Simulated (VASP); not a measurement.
# NbRh (P4/mmm) in VASP: a series of runs, part 2 of 2

VASP 6.6.1.

## 4. Electric field gradients, PBEsol (14.77 Å³/atom)

This run uses another cell than the first one, of 14.77 Å³/atom.

Contents of INCAR:

```
PREC = Accurate ; ENCUT = 520
EDIFF = 1E-8 ; ISMEAR = -1
SIGMA = 0.05 ; LREAL = False
LASPH = True ; NELM = 100
ALGO = Normal ; ISIF = 2
LWAVE = False ; LCHARG = False
GGA = PS ; LEFG = True
NBANDS = 21
```

Contents of KPOINTS:

```
regular mesh
0
Gamma
  14 14 11
```

Contents of POSCAR:

```
NbRh
1.0
    2.8035898861      0.0000000000      0.0000000000
    0.0000000000      2.8035898861      0.0000000000
    0.0000000000      0.0000000000      3.7575207164
Nb Rh
1 1
Direct
    0.0000000000      0.0000000000      0.0000000000
    0.5000000000      0.5000000000      0.5000000000
```

Potentials or basis: VASP PAW PBE potentials, release 64 (Nb_sv, Rh_pv).

Command:

```sh
> cat potpaw_PBE.64/Nb_sv/POTCAR potpaw_PBE.64/Rh_pv/POTCAR > POTCAR
> mpirun -np 1 vasp_std > vasp.out
```

OUTCAR:

```text
PREC = Accurate
   ENCUT = 520
   EDIFF = 1E-8
   ISMEAR = -1
   LREAL = False
   LASPH = True
   NELM = 100
   ISIF = 2
   GGA = PS

 ion  position               nearest neighbor table
   1  0.000  0.000  0.000-   2 2.73   2 2.73   2 2.73   2 2.73   2 2.73   2 2.73   2 2.73   2 2.73

   2  0.500  0.500  0.500-   1 2.73   1 2.73   1 2.73   1 2.73   1 2.73   1 2.73   1 2.73   1 2.73

  LATTYP: Found a simple tetragonal cell.
 ALAT       =     2.8035898861
 C/A-ratio  =     1.3402533427

  Lattice vectors:

[... 789 lines left out ...]
  FREE ENERGIE OF THE ION-ELECTRON SYSTEM (eV)
  ---------------------------------------------------
  free  energy   TOTEN  =       -19.9165004932 eV

  energy  without entropy=      -19.9026095558  energy(sigma->0) =      -19.90955502

 Electric field gradients (V/A^2)
---------------------------------------------------------------------
 ion       V_xx      V_yy      V_zz      V_xy      V_xz      V_yz
---------------------------------------------------------------------
   1      13.664    13.664   -27.328    -0.000    -0.000     0.000
   2     -16.970   -16.970    33.941     0.000     0.000     0.000
---------------------------------------------------------------------

 Electric field gradients after diagonalization (V/A^2)
 (convention: |V_zz| > |V_xx| > |V_yy|)
----------------------------------------------------------------------
 ion       V_xx      V_yy      V_zz     asymmetry (V_yy - V_xx)/ V_zz
----------------------------------------------------------------------
   1      13.664    13.664   -27.328       0.000
   2     -16.970   -16.970    33.941       0.000
----------------------------------------------------------------------

           NMR quadrupolar parameters

 Cq : quadrupolar parameter    Cq=e*Q*V_zz/h
 eta: asymmetry parameters     (V_yy - V_xx)/ V_zz
 Q  : nuclear electric quadrupole moment in mb (millibarn)
----------------------------------------------------------------------
 ion       Cq(MHz)       eta       Q (mb)
----------------------------------------------------------------------
   1      -0.066       0.000       1.000
   2       0.082       0.000       1.000
----------------------------------------------------------------------
```

stdout:

```text
POSCAR found type information on POSCAR NbRh
 POSCAR found :  2 types and       2 ions
 scaLAPACK will be used
 -----------------------------------------------------------------------------
|                                                                             |
|                                                                             |
|     You enforced a specific xc type in the INCAR file but a different       |
|     I HOPE YOU KNOW WHAT YOU ARE DOING!                                     |
|                                                                             |
 -----------------------------------------------------------------------------

 LDA part: xc-table for (Slater+PW92), standard interpolation
 POSCAR, INCAR and KPOINTS ok, starting setup
 FFT: planning ... GRIDC
 FFT: planning ... GRID_SOFT
 FFT: planning ... GRID
 WAVECAR not read
 entering main loop
ion   1

ion   2
```

It took 2.3 min on 1 thread of AMD EPYC 7R43 (Zen 3), shared host; peak memory 0.21 GiB.

Results:

* Free energy: -19.9165 eV
* Pressure: 9.8 GPa
* Band gap on the k mesh: zero (bands 14 and 15 overlap by 4.96 eV)
* Largest electric field gradient by atom: Nb -27.3; Rh +33.9 V/Å²

Stress tensor (GPa, compression positive):
```
 8.85  0.00  0.00
 0.00  8.85  0.00
 0.00  0.00 11.71
```

Electric field gradients, principal values (V/Å²):
```
atom    least   middle  greatest (by size)
1 Nb   13.664   13.664             -27.328
2 Rh  -16.970  -16.970              33.941
```

Caveat: the cell stands under pressure; without QUAD_EFG the Cq values of the log hold for a quadrupole moment of 1 mb, not for the nuclei; the PAW data sets were made with another functional, which shifts forces and pressure a little.

## 5. Electric field gradients, PBEsol (equal xx and yy strain of -2 %)

Contents of INCAR:

```
SYSTEM = NbRh
  PREC = Accurate
  ENCUT = 520
  EDIFF = 1E-8
  ISMEAR = -1
  SIGMA = 0.05
  LREAL = .False.
  LASPH = .True.
  NELM = 80
  ALGO = Normal
  ISIF = 2
  LWAVE = .False.
  LCHARG = .False.
  GGA = PS
  LEFG = .True.
  NBANDS = 21
```

Contents of KPOINTS:

```
regular mesh
0
Gamma
  14 14 11
  0 0 0
```

Contents of POSCAR:

```
NbRh
1.0
    2.7851600000      0.0000000000      0.0000000000
    0.0000000000      2.7851600000      0.0000000000
    0.0000000000      0.0000000000      3.8090000000
Nb Rh
1 1
Direct
    0.0000000000      0.0000000000      0.0000000000
    0.5000000000      0.5000000000      0.5000000000
```

Potentials or basis: VASP PAW PBE potentials, release 64 (Nb_sv, Rh_pv).

Command:

```sh
> cat potpaw_PBE.64/Nb_sv/POTCAR potpaw_PBE.64/Rh_pv/POTCAR > POTCAR
> mpirun -np 1 vasp_std > vasp.out
```

OUTCAR:

```text
SYSTEM = NbRh
   PREC = Accurate
   ENCUT = 520
   EDIFF = 1E-8
   ISMEAR = -1
   LREAL = .False.
   LASPH = .True.
   NELM = 80
   ISIF = 2
   GGA = PS

 ion  position               nearest neighbor table
   1  0.000  0.000  0.000-   2 2.74   2 2.74   2 2.74   2 2.74   2 2.74   2 2.74   2 2.74   2 2.74

   2  0.500  0.500  0.500-   1 2.74   1 2.74   1 2.74   1 2.74   1 2.74   1 2.74   1 2.74   1 2.74

  LATTYP: Found a simple tetragonal cell.
 ALAT       =     2.7851600000
 C/A-ratio  =     1.3676054518

  Lattice vectors:

 A1 = (   2.7851600000,   0.0000000000,   0.0000000000)
[... 790 lines left out ...]
  free  energy   TOTEN  =       -19.9197914983 eV

  energy  without entropy=      -19.9063783365  energy(sigma->0) =      -19.91308492

 Electric field gradients (V/A^2)
---------------------------------------------------------------------
 ion       V_xx      V_yy      V_zz      V_xy      V_xz      V_yz
---------------------------------------------------------------------
   1      15.975    15.975   -31.950     0.000    -0.000    -0.000
   2     -18.005   -18.005    36.011     0.000    -0.000     0.000
---------------------------------------------------------------------

 Electric field gradients after diagonalization (V/A^2)
 (convention: |V_zz| > |V_xx| > |V_yy|)
----------------------------------------------------------------------
 ion       V_xx      V_yy      V_zz     asymmetry (V_yy - V_xx)/ V_zz
----------------------------------------------------------------------
   1      15.975    15.975   -31.950       0.000
   2     -18.005   -18.005    36.011       0.000
----------------------------------------------------------------------

           NMR quadrupolar parameters

 Cq : quadrupolar parameter    Cq=e*Q*V_zz/h
 eta: asymmetry parameters     (V_yy - V_xx)/ V_zz
 Q  : nuclear electric quadrupole moment in mb (millibarn)
----------------------------------------------------------------------
 ion       Cq(MHz)       eta       Q (mb)
----------------------------------------------------------------------
   1      -0.077       0.000       1.000
   2       0.087       0.000       1.000
----------------------------------------------------------------------
```

OSZICAR:

```text
N       E                     dE             d eps       ncg     rms          rms(c)
DAV:   1     0.318275348183E+03    0.31828E+03   -0.16829E+04  9072   0.149E+03
DAV:   2    -0.910665296999E+01   -0.32738E+03   -0.31887E+03  9629   0.517E+02
DAV:   3    -0.204448705908E+02   -0.11338E+02   -0.10853E+02 13296   0.920E+01
DAV:   4    -0.210328342042E+02   -0.58796E+00   -0.58413E+00 13121   0.164E+01
DAV:   5    -0.210493456160E+02   -0.16511E-01   -0.16507E-01 13077   0.250E+00    0.128E+01
DAV:   6    -0.200701731143E+02    0.97917E+00   -0.26016E+00 10907   0.151E+01    0.384E+00
DAV:   7    -0.200519866751E+02    0.18186E-01   -0.16072E+00 14457   0.895E+00    0.349E+00
DAV:   8    -0.199181537337E+02    0.13383E+00   -0.58086E-01 10386   0.528E+00    0.108E+00
DAV:   9    -0.199199580836E+02   -0.18043E-02   -0.23084E-02 11076   0.157E+00    0.124E-01
DAV:  10    -0.199197452442E+02    0.21284E-03   -0.15132E-03 11709   0.330E-01    0.687E-02
DAV:  11    -0.199197942763E+02   -0.49032E-04   -0.10400E-04 13401   0.100E-01    0.161E-02
DAV:  12    -0.199197919636E+02    0.23127E-05   -0.10286E-05 12588   0.285E-02    0.814E-03
DAV:  13    -0.199197915117E+02    0.45194E-06   -0.82621E-07 12457   0.969E-03    0.796E-04
DAV:  14    -0.199197914633E+02    0.48376E-07   -0.26656E-08  9772   0.161E-03    0.283E-04
DAV:  15    -0.199197914946E+02   -0.31324E-07   -0.60862E-09  7773   0.631E-04    0.582E-05
DAV:  16    -0.199197914983E+02   -0.36380E-08   -0.15924E-09  6261   0.372E-04
   1 F= -.19919791E+02 E0= -.19913085E+02  d E =-.134132E-01
```

stdout:

```text
POSCAR found type information on POSCAR NbRh
 POSCAR found :  2 types and       2 ions
 scaLAPACK will be used
 -----------------------------------------------------------------------------
|                                                                             |
|                                                                             |
|     You enforced a specific xc type in the INCAR file but a different       |
|     I HOPE YOU KNOW WHAT YOU ARE DOING!                                     |
|                                                                             |
 -----------------------------------------------------------------------------

 LDA part: xc-table for (Slater+PW92), standard interpolation
 POSCAR, INCAR and KPOINTS ok, starting setup
 FFT: planning ... GRIDC
 FFT: planning ... GRID_SOFT
 FFT: planning ... GRID
 WAVECAR not read
 entering main loop
ion   1

ion   2
```

Run time: 2.5 min. Hardware: 1 thread of AMD EPYC 7R43 (Zen 3), shared host; peak memory 0.21 GiB.

What came out:

```
Free energy                             : -19.9198 eV
Pressure                                : 9.4 GPa
Band gap on the k mesh                  : zero (bands 14 and 15 overlap by 5.11 eV)
Largest electric field gradient by atom : Nb -31.9; Rh +36.0 V/Å²
```

Stress tensor (GPa, compression positive):
```
9.65 0.00 0.00
0.00 9.65 0.00
0.00 0.00 8.75
```

Levels at points of the mesh, in eV from the Fermi level:
```tsv
k point	band 10	band 11	band 12	band 13	band 14	band 15	band 16	band 17	band 18	band 19
(0.00, 0.00, 0.00)	-5.27	-2.31	-2.31	-1.12	-0.57	1.17	4.42	4.45	4.45	4.75
(0.50, 0.00, 0.00)	-3.14	-3.00	-1.84	-1.81	-1.56	-1.30	1.34	2.93	3.04	7.78
(0.50, 0.50, 0.00)	-5.21	-5.21	0.73	1.52	3.68	3.68	3.87	3.87	4.19	6.57
```

Electric field gradients, principal values (V/Å²):
| atom | least | middle | greatest (by size) |
| --- | --- | --- | --- |
| 1 Nb | 15.975 | 15.975 | -31.950 |
| 2 Rh | -18.005 | -18.005 | 36.011 |

Caveat: the cell differs from its parent crystal (equal xx and yy strain of -2 %); the cell stands under pressure; without QUAD_EFG the Cq values of the log hold for a quadrupole moment of 1 mb, not for the nuclei; the PAW data sets were made with another functional, which shifts forces and pressure a little.

## 6. Electric field gradients, PBEsol (15.07 Å³/atom)

This run uses another cell than the first one, of 15.07 Å³/atom.

Contents of INCAR:

```
SYSTEM = NbRh
PREC = Accurate
ENCUT = 520
EDIFF = 1E-8
ISMEAR = -1
SIGMA = 0.05
LREAL = .FALSE.
LASPH = .TRUE.
NELM = 80
ALGO = Normal
ISIF = 2
LWAVE = .FALSE.
LCHARG = .FALSE.
GGA = PS
LEFG = .TRUE.
NBANDS = 21
```

Contents of KPOINTS:

```
regular mesh
0
G
  14 14 11
  0 0 0
```

Contents of POSCAR:

```
NbRh
1.0
    2.8229255998      0.0000000000      0.0000000000
    0.0000000000      2.8229255998      0.0000000000
    0.0000000000      0.0000000000      3.7834354713
Nb Rh
1 1
Direct
    0.0000000000      0.0000000000      0.0000000000
    0.5000000000      0.5000000000      0.5000000000
```

Potentials or basis: VASP PAW PBE potentials, release 64 (Nb_sv, Rh_pv).

Command:

```sh
> cat potpaw_PBE.64/Nb_sv/POTCAR potpaw_PBE.64/Rh_pv/POTCAR > POTCAR
> mpirun -np 1 vasp_std > vasp.out
```

OUTCAR:

```text
SYSTEM = NbRh
   PREC = Accurate
   ENCUT = 520
   EDIFF = 1E-8
   ISMEAR = -1
   LREAL = .FALSE.
   LASPH = .TRUE.
   NELM = 80
   ISIF = 2
   GGA = PS

 ion  position               nearest neighbor table
   1  0.000  0.000  0.000-   2 2.75   2 2.75   2 2.75   2 2.75   2 2.75   2 2.75   2 2.75   2 2.75

   2  0.500  0.500  0.500-   1 2.75   1 2.75   1 2.75   1 2.75   1 2.75   1 2.75   1 2.75   1 2.75

  LATTYP: Found a simple tetragonal cell.
 ALAT       =     2.8229255998
 C/A-ratio  =     1.3402533427

  Lattice vectors:

 A1 = (   2.8229255998,   0.0000000000,   0.0000000000)
 A2 = (   0.0000000000,   2.8229255998,   0.0000000000)
 A3 = (   0.0000000000,   0.0000000000,   3.7834354713)

Analysis of symmetry for initial positions (statically):
=====================================================================
 Subroutine PRICEL returns:
 Original cell was already a primitive cell.

 Routine SETGRP: Setting up the symmetry group for a
 simple tetragonal supercell.
[... 766 lines left out ...]
      direct lattice vectors                 reciprocal lattice vectors
     2.822925600  0.000000000  0.000000000     0.354242421  0.000000000  0.000000000
     0.000000000  2.822925600  0.000000000     0.000000000  0.354242421  0.000000000
     0.000000000  0.000000000  3.783435471     0.000000000  0.000000000  0.264310045

 POSITION                                       TOTAL-FORCE (eV/Angst)
 -----------------------------------------------------------------------------------
      0.00000      0.00000      0.00000         0.000000      0.000000      0.000000
      1.41146      1.41146      1.89172         0.000000      0.000000      0.000000
 -----------------------------------------------------------------------------------
    total drift:                                0.000000      0.000000     -0.000000

  FREE ENERGIE OF THE ION-ELECTRON SYSTEM (eV)
  ---------------------------------------------------
  free  energy   TOTEN  =       -19.9436293889 eV

  energy  without entropy=      -19.9295292320  energy(sigma->0) =      -19.93657931

 Electric field gradients (V/A^2)
---------------------------------------------------------------------
 ion       V_xx      V_yy      V_zz      V_xy      V_xz      V_yz
---------------------------------------------------------------------
   1      11.982    11.982   -23.965    -0.000    -0.000     0.000
   2     -15.707   -15.707    31.415     0.000     0.000    -0.000
---------------------------------------------------------------------

 Electric field gradients after diagonalization (V/A^2)
 (convention: |V_zz| > |V_xx| > |V_yy|)
----------------------------------------------------------------------
 ion       V_xx      V_yy      V_zz     asymmetry (V_yy - V_xx)/ V_zz
----------------------------------------------------------------------
   1      11.982    11.982   -23.965       0.000
   2     -15.707   -15.707    31.415       0.000
----------------------------------------------------------------------

           NMR quadrupolar parameters

 Cq : quadrupolar parameter    Cq=e*Q*V_zz/h
 eta: asymmetry parameters     (V_yy - V_xx)/ V_zz
 Q  : nuclear electric quadrupole moment in mb (millibarn)
----------------------------------------------------------------------
 ion       Cq(MHz)       eta       Q (mb)
----------------------------------------------------------------------
   1      -0.058       0.000       1.000
   2       0.076       0.000       1.000
----------------------------------------------------------------------
```

Wall time 2.5 min (1 thread of AMD EPYC 7R43 (Zen 3), shared host); peak memory 0.21 GiB.

What came out:

| Property | Result |
| --- | --- |
| Free energy | -19.9436 eV |
| Pressure | 4.1 GPa |
| Band gap on the k mesh | zero (bands 14 and 15 overlap by 4.82 eV) |
| Largest electric field gradient by atom | Nb -24.0; Rh +31.4 V/Å² |

Stress tensor (GPa, compression positive):
```
3.38 0.00 0.00
0.00 3.38 0.00
0.00 0.00 5.68
```

Levels at points of the mesh, in eV from the Fermi level:
```tsv
k point	band 11	band 12	band 13	band 14	band 15	band 16	band 17	band 18
(0.00, 0.00, 0.00)	-2.33	-2.33	-0.96	-0.70	1.24	4.30	4.30	4.53
(0.50, 0.00, 0.00)	-3.04	-1.86	-1.66	-1.53	-1.34	1.25	2.67	2.88
(0.50, 0.50, 0.00)	-5.07	0.58	1.44	3.44	3.44	3.83	3.83	3.98
```

Electric field gradients, principal values (V/Å²):
```csv
atom,least,middle,greatest (by size)
1 Nb,11.982,11.982,-23.965
2 Rh,-15.707,-15.707,31.415
```

Caveat: the cell stands under pressure; without QUAD_EFG the Cq values of the log hold for a quadrupole moment of 1 mb, not for the nuclei; the PAW data sets were made with another functional, which shifts forces and pressure a little.

## 7. Summary

```csv
cell,gap on the mesh (eV),pressure (GPa)
"a = 2.784, b = 2.784, c = 3.731 Å, 2 atoms",none,16.1
"a = 2.804, b = 2.804, c = 3.758 Å, 2 atoms",none,9.8
"a = 2.785, b = 2.785, c = 3.809 Å, 2 atoms",none,9.4
"a = 2.823, b = 2.823, c = 3.783 Å, 2 atoms",none,4.1
```

Alike in all rows: task electric field gradients; level PBEsol; potentials or basis VASP PAW PBE potentials, release 64 (Nb_sv, Rh_pv); no spin polarisation; k mesh 14 × 14 × 11; cutoff (eV) 520; smearing fermi-dirac 0.05 eV.

Caveats: the cell stands under pressure; the PAW data sets were made with another functional, which shifts forces and pressure a little.

Total energies depend on the potentials used, so only differences within one code and one set of settings carry meaning.
